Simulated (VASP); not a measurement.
# Au (Fm-3m) in VASP: further runs

Au is run at these levels: LDA, r2SCAN, PBE; tasks: single point.

All numbers are computed with VASP 6.6.1; they aren't measurements. Logs are shortened: lines on timing, memory, paths and dates and some standing lists are left out, and cuts for length are marked.

**1. The cell of the first run**

Symmetry: Fm-3m, No. 225, cubic system. Conventional cell: a = 4.072 Å, b = 4.072 Å, c = 4.072 Å, α = 90.00°, β = 90.00°, γ = 90.00°. Within 3.8 Å of Au (site symmetry m-3m) lie 12 Au at 2.88 Å.

**2. Single point, LDA**

File INCAR:

```
  ALGO = Normal
  EDIFF = 1E-6
  ENCUT = 520
  ISIF = 2
  ISMEAR = -1
  LASPH = True
  LCHARG = False
  LREAL = False
  LWAVE = False
  NBANDS = 12
  NELM = 60
  PREC = Accurate
  SIGMA = 0.1
```

File KPOINTS:

```
k-points
0
Gamma
  12 12 12
```

File POSCAR:

```
Au
1.0
    0.0000000000      2.0360000000      2.0360000000
    2.0360000000      0.0000000000      2.0360000000
    2.0360000000      2.0360000000      0.0000000000
Au
1
Direct
    0.0000000000      0.0000000000      0.0000000000
```

Potentials or basis: VASP PAW LDA potentials, release 64 (Au).

Launch:

```console
> cat potpaw_LDA.64/Au/POTCAR > POTCAR
> mpirun -np 1 vasp_std > vasp.out
```

OUTCAR:

```text
EDIFF = 1E-6
   ENCUT = 520
   ISIF = 2
   ISMEAR = -1
   LASPH = True
   LREAL = False
   NELM = 60
   PREC = Accurate

 ion  position               nearest neighbor table
   1  0.000  0.000  0.000-

  LATTYP: Found a face centered cubic cell.
 ALAT       =     4.0720000000

  Lattice vectors:

 A1 = (   0.0000000000,   2.0360000000,   2.0360000000)
 A2 = (   2.0360000000,   0.0000000000,   2.0360000000)
 A3 = (   2.0360000000,   2.0360000000,   0.0000000000)

Analysis of symmetry for initial positions (statically):
=====================================================================
 Subroutine PRICEL returns:
 Original cell was already a primitive cell.

 Routine SETGRP: Setting up the symmetry group for a
 face centered cubic supercell.

 Subroutine GETGRP returns: Found 48 space group operations
 (whereof 48 operations were pure point group operations)
 out of a pool of 48 trial point group operations.

The static configuration has the point symmetry O_h .

Analysis of symmetry for dynamics (positions and initial velocities):
=====================================================================
 Subroutine PRICEL returns:
 Original cell was already a primitive cell.

 Routine SETGRP: Setting up the symmetry group for a
 face centered cubic supercell.

 Subroutine GETGRP returns: Found 48 space group operations
 (whereof 48 operations were pure point group operations)
 out of a pool of 48 trial point group operations.

The dynamic configuration has the point symmetry O_h .

 Subroutine INISYM returns: Found 48 space group operations
 (whereof 48 operations are pure point group operations),
 and found     1 'primitive' translations

----------------------------------------------------------------------------------------

                                     Primitive cell

  volume of cell :      16.8796

  direct lattice vectors                    reciprocal lattice vectors
     0.000000000  2.036000000  2.036000000    -0.245579568  0.245579568  0.245579568
     2.036000000  0.000000000  2.036000000     0.245579568 -0.245579568  0.245579568
     2.036000000  2.036000000  0.000000000     0.245579568  0.245579568 -0.245579568

  length of vectors
     2.879338813  2.879338813  2.879338813     0.425356289  0.425356289  0.425356289

  position of ions in fractional coordinates (direct lattice)
     0.000000000  0.000000000  0.000000000

  ion indices of the primitive-cell ions
   primitive index   ion index
                 1           1

----------------------------------------------------------------------------------------

 KPOINTS: k-points

Automatic generation of k-mesh.
 Grid dimensions read from file:
 generate k-points for:   12   12   12

 Generating k-lattice:

  Cartesian coordinates                     Fractional coordinates (reciprocal lattice)
    -0.020464964  0.020464964  0.020464964     0.083333333  0.000000000  0.000000000
     0.020464964 -0.020464964  0.020464964     0.000000000  0.083333333  0.000000000
     0.020464964  0.020464964 -0.020464964     0.000000000  0.000000000  0.083333333

  Length of vectors
     0.035446357  0.035446357  0.035446357

  Shift w.r.t. Gamma in fractional coordinates (k-lattice)
     0.000000000  0.000000000  0.000000000

 Subroutine IBZKPT returns following result:
 ===========================================

 Found     72 irreducible k-points:

 Following reciprocal coordinates:
            Coordinates               Weight
  0.000000  0.000000  0.000000      1.000000
  0.083333  0.000000  0.000000      8.000000
  0.166667  0.000000  0.000000      8.000000
  0.250000  0.000000  0.000000      8.000000
  0.333333  0.000000  0.000000      8.000000
  0.416667  0.000000  0.000000      8.000000
[... 16 lines left out ...]
  0.500000  0.166667  0.000000     24.000000
 -0.416667  0.166667  0.000000     24.000000
 [... further k-points ...]
   k-points           NKPTS =     72   k-points in BZ     NKDIM =     72   number of bands    NBANDS=     12
   number of dos      NEDOS =    301   number of ions     NIONS =      1
   total plane-waves  NPLWV =  13824
   dimension x,y,z NGX =    24 NGY =   24 NGZ =   24
   dimension x,y,z NGXF=    48 NGYF=   48 NGZF=   48
   ions per type =               1
   NGX,Y,Z   is equivalent  to a cutoff of  13.86, 13.86, 13.86 a.u.
   NGXF,Y,Z  is equivalent  to a cutoff of  27.71, 27.71, 27.71 a.u.
 SYSTEM =  unknown system
   PREC   = accura    normal or accurate (medium, high low for compatibility)
   ISTART =      0    job   : 0-new  1-cont  2-samecut
   ICHARG =      2    charge: 1-file 2-atom 10-const
   ISPIN  =      1    spin polarized calculation?
   LNONCOLLINEAR =      F non collinear calculations
   LSORBIT =      F    spin-orbit coupling
   LASPH  =      T    aspherical Exc in radial PAW
   ENCUT  =  520.0 eV  38.22 Ry    6.18 a.u.   5.35  5.35  5.35*2*pi/ulx,y,z
   NELM   =     60;   NELMIN=  2; NELMDL= -5     # of ELM steps
   EDIFF  = 0.1E-05   stopping-criterion for ELM
   LREAL  =      F    real-space projection
   EDIFFG = 0.1E-04   stopping-criterion for IOM
   NSW    =      0    number of steps for IOM
   IBRION =     -1    ionic relax: 0-MD 1-quasi-New 2-CG
   NFREE  =      0    steps in history (QN), initial steepest desc. (CG)
   ISIF   =      2    stress and relaxation
   ISYM   =      2    0-nonsym 1-usesym 2-fastsym
   POTIM  = 0.5000    time-step for ionic-motion
   TEBEG  =    0.0;   TEEND  =   0.0 temperature during run
   PSTRESS=    0.0 pullay stress
   NELECT =      11.0000    total number of electrons
   NUPDOWN=      -1.0000    fix difference up-down
   EMIN   =  10.00;   EMAX   =-10.00  energy-range for DOS
   EFERMI =   0.00;   METHOD = LEGACY
   ISMEAR =    -1;   SIGMA  =   0.10  broadening in eV -4-tet -1-fermi 0-gaus
   EFERMI_NEDOS =   21; number of points for ismear=-14 and -15
   IALGO  =     38    algorithm
   IMIX   =      4    mixing-type and parameters
     AMIX     =   0.40;   BMIX     =  1.00
     AMIX_MAG =   1.60;   BMIX_MAG =  1.00
  volume/ion in A,a.u.               =      16.88       113.91
  Fermi-wavevector in a.u.,A,eV,Ry     =   1.419334  2.682152 27.409061  2.014509
  Thomas-Fermi vector in A             =   2.540365
   LORBIT       =      0    0 simple, 1 ext, 2 COOP (PROOUT), +10 PAW based schemes
   GGA     = CA    functional components
   LHFCALC =     F    Hartree Fock is set to
   AEXX    =    0.0000 exact exchange contribution
   IVDW    =     0    specifies the selected vdW correction
   LEPSILON=     F    determine dielectric tensor
   LRPA    =     F    only Hartree local field effects (RPA)
 non-spin polarized calculation
  energy-cutoff  :      520.00
  volume of cell :       16.88
 maximum number of plane-waves:       467
 NGX is ok and might be reduce to    24
   NGX = 11   NGY = 11   NGZ = 11

 number of electron      10.9999999 magnetization

 Free energy of the ion-electron system (eV)
  ---------------------------------------------------
  ext. energy  EPLUGINS =         0.00000000
  ---------------------------------------------------
  free energy    TOTEN  =        -4.44038220 eV

  energy without entropy =       -4.42705614  energy(sigma->0) =       -4.43371917

 E-fermi :   9.4039     XC(G=0): -13.0393

 val. band max:        9.3461964025   @ k =   0.5000   0.3333   0.1667
 cond. band min:       9.5203710646   @ k =   0.5000   0.2500   0.0833
 fundamental gap:      0.1741746621
 Fermi energy:         9.4039468442

 k-point     1 :       0.0000    0.0000    0.0000
  band No.  band energies     occupation
      1      -0.5690      2.00000
      2       4.6817      2.00000
      3       4.6817      2.00000
      4       4.6817      2.00000
      5       6.2471      2.00000
      6       6.2471      2.00000
      7      23.9199      0.00000
      8      27.9308      0.00000
      9      27.9308      0.00000
     10      27.9308      0.00000
     11      32.9919      0.00000
     12      37.6702      0.00000

 k-point     2 :       0.0833    0.0000    0.0000
  band No.  band energies     occupation
      1      -0.3258      2.00000
      2       4.6032      2.00000
      3       4.7645      2.00000
      4       4.7645      2.00000
      5       6.2109      2.00000
      6       6.2109      2.00000
      7      24.2029      0.00000
      8      26.5404      0.00000
      9      28.2255      0.00000
     10      28.2255      0.00000
     11      33.8196      0.00000
     12      35.7738      0.00000

 k-point     3 :       0.1667    0.0000    0.0000
  band No.  band energies     occupation
      1       0.3538      2.00000
      2       4.4557      2.00000
      3       4.9325      2.00000
      4       4.9325      2.00000
      5       6.1915      2.00000
      6       6.1915      2.00000
      7      23.6812      0.00000
      8      25.0433      0.00000
      9      28.9798      0.00000
     10      28.9798      0.00000
     11      31.8673      0.00000
     12      34.0875      0.00000

 k-point     4 :       0.2500    0.0000    0.0000
  band No.  band energies     occupation
      1       1.2465      2.00000
      2       4.5399      2.00000
      3       4.9701      2.00000
      4       4.9701      2.00000
      5       6.4109      2.00000
      6       6.4109      2.00000
      7      20.6513      0.00000
      8      25.0247      0.00000
      9      29.4341      0.00000
     10      29.4341      0.00000
     11      31.2159      0.00000
     12      32.4809      0.00000

 k-point     5 :       0.3333    0.0000    0.0000
  band No.  band energies     occupation
      1       1.8481      2.00000
      2       4.8417      2.00000
      3       4.8417      2.00000
      4       5.4064      2.00000
      5       6.8672      2.00000
      6       6.8672      2.00000
      7      17.3519      0.00000
      8      24.2825      0.00000
      9      28.2892      0.00000
     10      28.2892      0.00000
     11      32.6620      0.00000
     12      32.9935      0.00000
[... 228 lines left out ...]
      1       2.1987      2.00000
      2       3.8713      2.00000
      3       4.8152      2.00000
      4       5.5084      2.00000
      5       6.8344      2.00000
      6       7.0712      2.00000
      7      19.9606      0.00000
      8      24.9380      0.00000
      9      25.2083      0.00000
     10      26.9897      0.00000
     11      30.9721      0.00000
     12      34.2156      0.00000

 k-point    22 :       0.4167    0.1667    0.0000
  band No.  band energies     occupation
      1       2.5622      2.00000
      2       4.3225      2.00000
      3       4.6840      2.00000
      4       5.3758      2.00000
      5       7.4253      2.00000
      6       8.2218      1.99999
      7      16.5784      0.00000
      8      24.0733      0.00000
      9      24.5069      0.00000
     10      26.1578      0.00000
     11      33.7723      0.00000
     12      34.3802      0.00000

 k-point    23 :       0.5000    0.1667    0.0000
  band No.  band energies     occupation
      1       2.6213      2.00000
      2       4.2754      2.00000
      3       5.2367      2.00000
      4       5.3443      2.00000
      5       7.5170      2.00000
      6      10.0936      0.00202
      7      13.5818      0.00000
      8      23.0435      0.00000
      9      24.6893      0.00000
     10      25.3711      0.00000
     11      34.6174      0.00000
     12      35.3215      0.00000

 k-point    24 :      -0.4167    0.1667    0.0000
  band No.  band energies     occupation
      1       2.6657      2.00000
      2       4.2757      2.00000
      3       5.1713      2.00000
      4       5.6158      2.00000
      5       7.2460      2.00000
      6      10.6715      0.00001
      7      12.9997      0.00000
      8      22.3080      0.00000
      9      25.0441      0.00000
     10      25.6882      0.00000
     11      34.1446      0.00000
     12      34.8001      0.00000

 [... further k-points ...]

------------------------ aborting loop because EDIFF is reached ----------------------------------------

  FORCE on cell =-STRESS in cart. coord.  units (eV):
  Direction    XX          YY          ZZ          XY          YZ          ZX
  --------------------------------------------------------------------------------------
  -------------------------------------------------------------------------------------
  Total       -0.2936474     -0.2936474     -0.2936474      0.0000000      0.0000000     -0.0000000
  in kB      -27.8723400    -27.8723400    -27.8723400      0.0000000      0.0000000     -0.0000000
  external PRESSURE =     -27.8723400 kB  Pullay stress =       0.0000000 kB

 VOLUME and BASIS-vectors are now :
 -----------------------------------------------------------------------------
  energy-cutoff  :      520.00
  volume of cell :       16.88
      direct lattice vectors                 reciprocal lattice vectors
     0.000000000  2.036000000  2.036000000    -0.245579568  0.245579568  0.245579568
     2.036000000  0.000000000  2.036000000     0.245579568 -0.245579568  0.245579568
     2.036000000  2.036000000  0.000000000     0.245579568  0.245579568 -0.245579568

 POSITION                                       TOTAL-FORCE (eV/Angst)
 -----------------------------------------------------------------------------------
      0.00000      0.00000      0.00000        -0.000000      0.000000     -0.000000
 -----------------------------------------------------------------------------------
    total drift:                               -0.000000      0.000000      0.000000

  FREE ENERGIE OF THE ION-ELECTRON SYSTEM (eV)
  ---------------------------------------------------
  free  energy   TOTEN  =        -4.4403821998 eV

  energy  without entropy=       -4.4270561406  energy(sigma->0) =       -4.43371917
```

Wall time 17 s (1 thread of AMD EPYC 7R13, shared host); peak memory 0.14 GiB.

What came out:

```yaml
Free_energy: -4.4404 eV
Pressure: -2.8 GPa
Band_gap_on_the_k_mesh: zero (an odd number of electrons rules out a gap without spin polarisation)
```

Caveat: spin-orbit coupling is left out, which moves the levels of the heavy elements.

**3. Single point, r2SCAN**

File INCAR:

```
SYSTEM = Au
PREC = Accurate
ENCUT = 520
EDIFF = 1E-6
ISMEAR = -1
SIGMA = 0.1
LREAL = .False.
LASPH = .True.
NELM = 60
ALGO = Normal
ISIF = 2
LWAVE = .False.
LCHARG = .True.
METAGGA = R2SCAN
LMIXTAU = .True.
LELF = .True.
LVHAR = .True.
NBANDS = 12
```

File KPOINTS:

```
Automatic mesh
0
Gamma
  12 12 12
  0 0 0
```

POSCAR is that of step 2.

Potentials or basis: VASP PAW PBE potentials, release 64 (Au).

Launch:

```console
> cat potpaw_PBE.64/Au/POTCAR > POTCAR
> mpirun -np 1 vasp_std > vasp.out
```

It took 1.7 min on 1 thread of AMD EPYC 7R13, shared host; peak memory 0.15 GiB.

It converged, with:

* Free energy: -50.5768 eV
* Pressure: 7.1 GPa
* Band gap on the k mesh: zero (an odd number of electrons rules out a gap without spin polarisation)

Levels at points of the mesh, in eV from the Fermi level:
```csv
k point,band 3,band 4,band 5,band 6,band 7,band 8,band 9,band 10
"(0.00, 0.00, 0.00)",-4.98,-4.98,-3.42,-3.42,15.34,19.49,19.49,19.49
"(0.50, 0.00, 0.00)",-5.02,-2.14,-2.14,-0.82,3.26,14.82,18.04,18.04
"(0.50, 0.50, 0.00)",-2.21,-1.80,-1.80,1.18,6.12,10.58,10.58,18.21
```

Caveat: the cell stands under pressure; the PAW data sets were made with another functional, which shifts forces and pressure a little; spin-orbit coupling is left out, which moves the levels of the heavy elements.

**4. Single point, PBE**

File INCAR:

```
PREC = Accurate
ENCUT = 520
EDIFF = 1E-6
ISMEAR = -1
SIGMA = 0.1
LREAL = F
LASPH = T
NELM = 60
ALGO = Normal
ISIF = 2
LWAVE = F
LCHARG = F
GGA = PE
NBANDS = 12
```

File KPOINTS:

```
regular mesh
0
Gamma
  12 12 12
```

POSCAR is that of step 3.

Launch:

```console
> cat potpaw_PBE.64/Au/POTCAR > POTCAR
> mpirun -np 1 vasp_std > vasp.out
```

Wall time 20 s (1 thread of AMD EPYC 7R13, shared host); peak memory 0.15 GiB.

The run converged. Its results:

* Free energy: -3.1858 eV
* Pressure: 10.3 GPa
* Band gap on the k mesh: zero (an odd number of electrons rules out a gap without spin polarisation)

Levels at points of the mesh, in eV from the Fermi level:
| k point | band 2 | band 3 | band 4 | band 5 | band 6 | band 7 | band 8 | band 9 | band 10 | band 11 |
| --- | --- | --- | --- | --- | --- | --- | --- | --- | --- | --- |
| (0.00, 0.00, 0.00) | -4.72 | -4.72 | -4.72 | -3.18 | -3.18 | 14.54 | 18.59 | 18.59 | 18.59 | 23.53 |
| (0.50, 0.00, 0.00) | -4.76 | -4.76 | -1.96 | -1.96 | -0.97 | 3.15 | 13.99 | 17.23 | 17.23 | 25.10 |
| (0.50, 0.50, 0.00) | -6.81 | -2.00 | -1.63 | -1.63 | 1.02 | 5.88 | 10.07 | 10.07 | 17.34 | 19.97 |

Caveat: the cell stands under pressure; spin-orbit coupling is left out, which moves the levels of the heavy elements.

**5. Overview**

| level | potentials or basis | gap on the mesh (eV) | pressure (GPa) |
| --- | --- | --- | --- |
| LDA | VASP PAW LDA potentials, release 64 (Au) | none | -2.8 |
| r2SCAN | VASP PAW PBE potentials, release 64 (Au) | none | 7.1 |
| PBE | VASP PAW PBE potentials, release 64 (Au) | none | 10.3 |

Alike in all rows: task single point; no spin polarisation; cell as given; k mesh 12 × 12 × 12; cutoff (eV) 520; smearing fermi-dirac 0.1 eV.

Caveats: spin-orbit coupling is left out, which moves the levels of the heavy elements; the cell stands under pressure (at least some runs); the PAW data sets were made with another functional, which shifts forces and pressure a little (at least some runs).

Total energies depend on the potentials used, so only differences within one code and one set of settings carry meaning.

The gap in the log of VASP goes by the Fermi energy; the results here count the filled bands.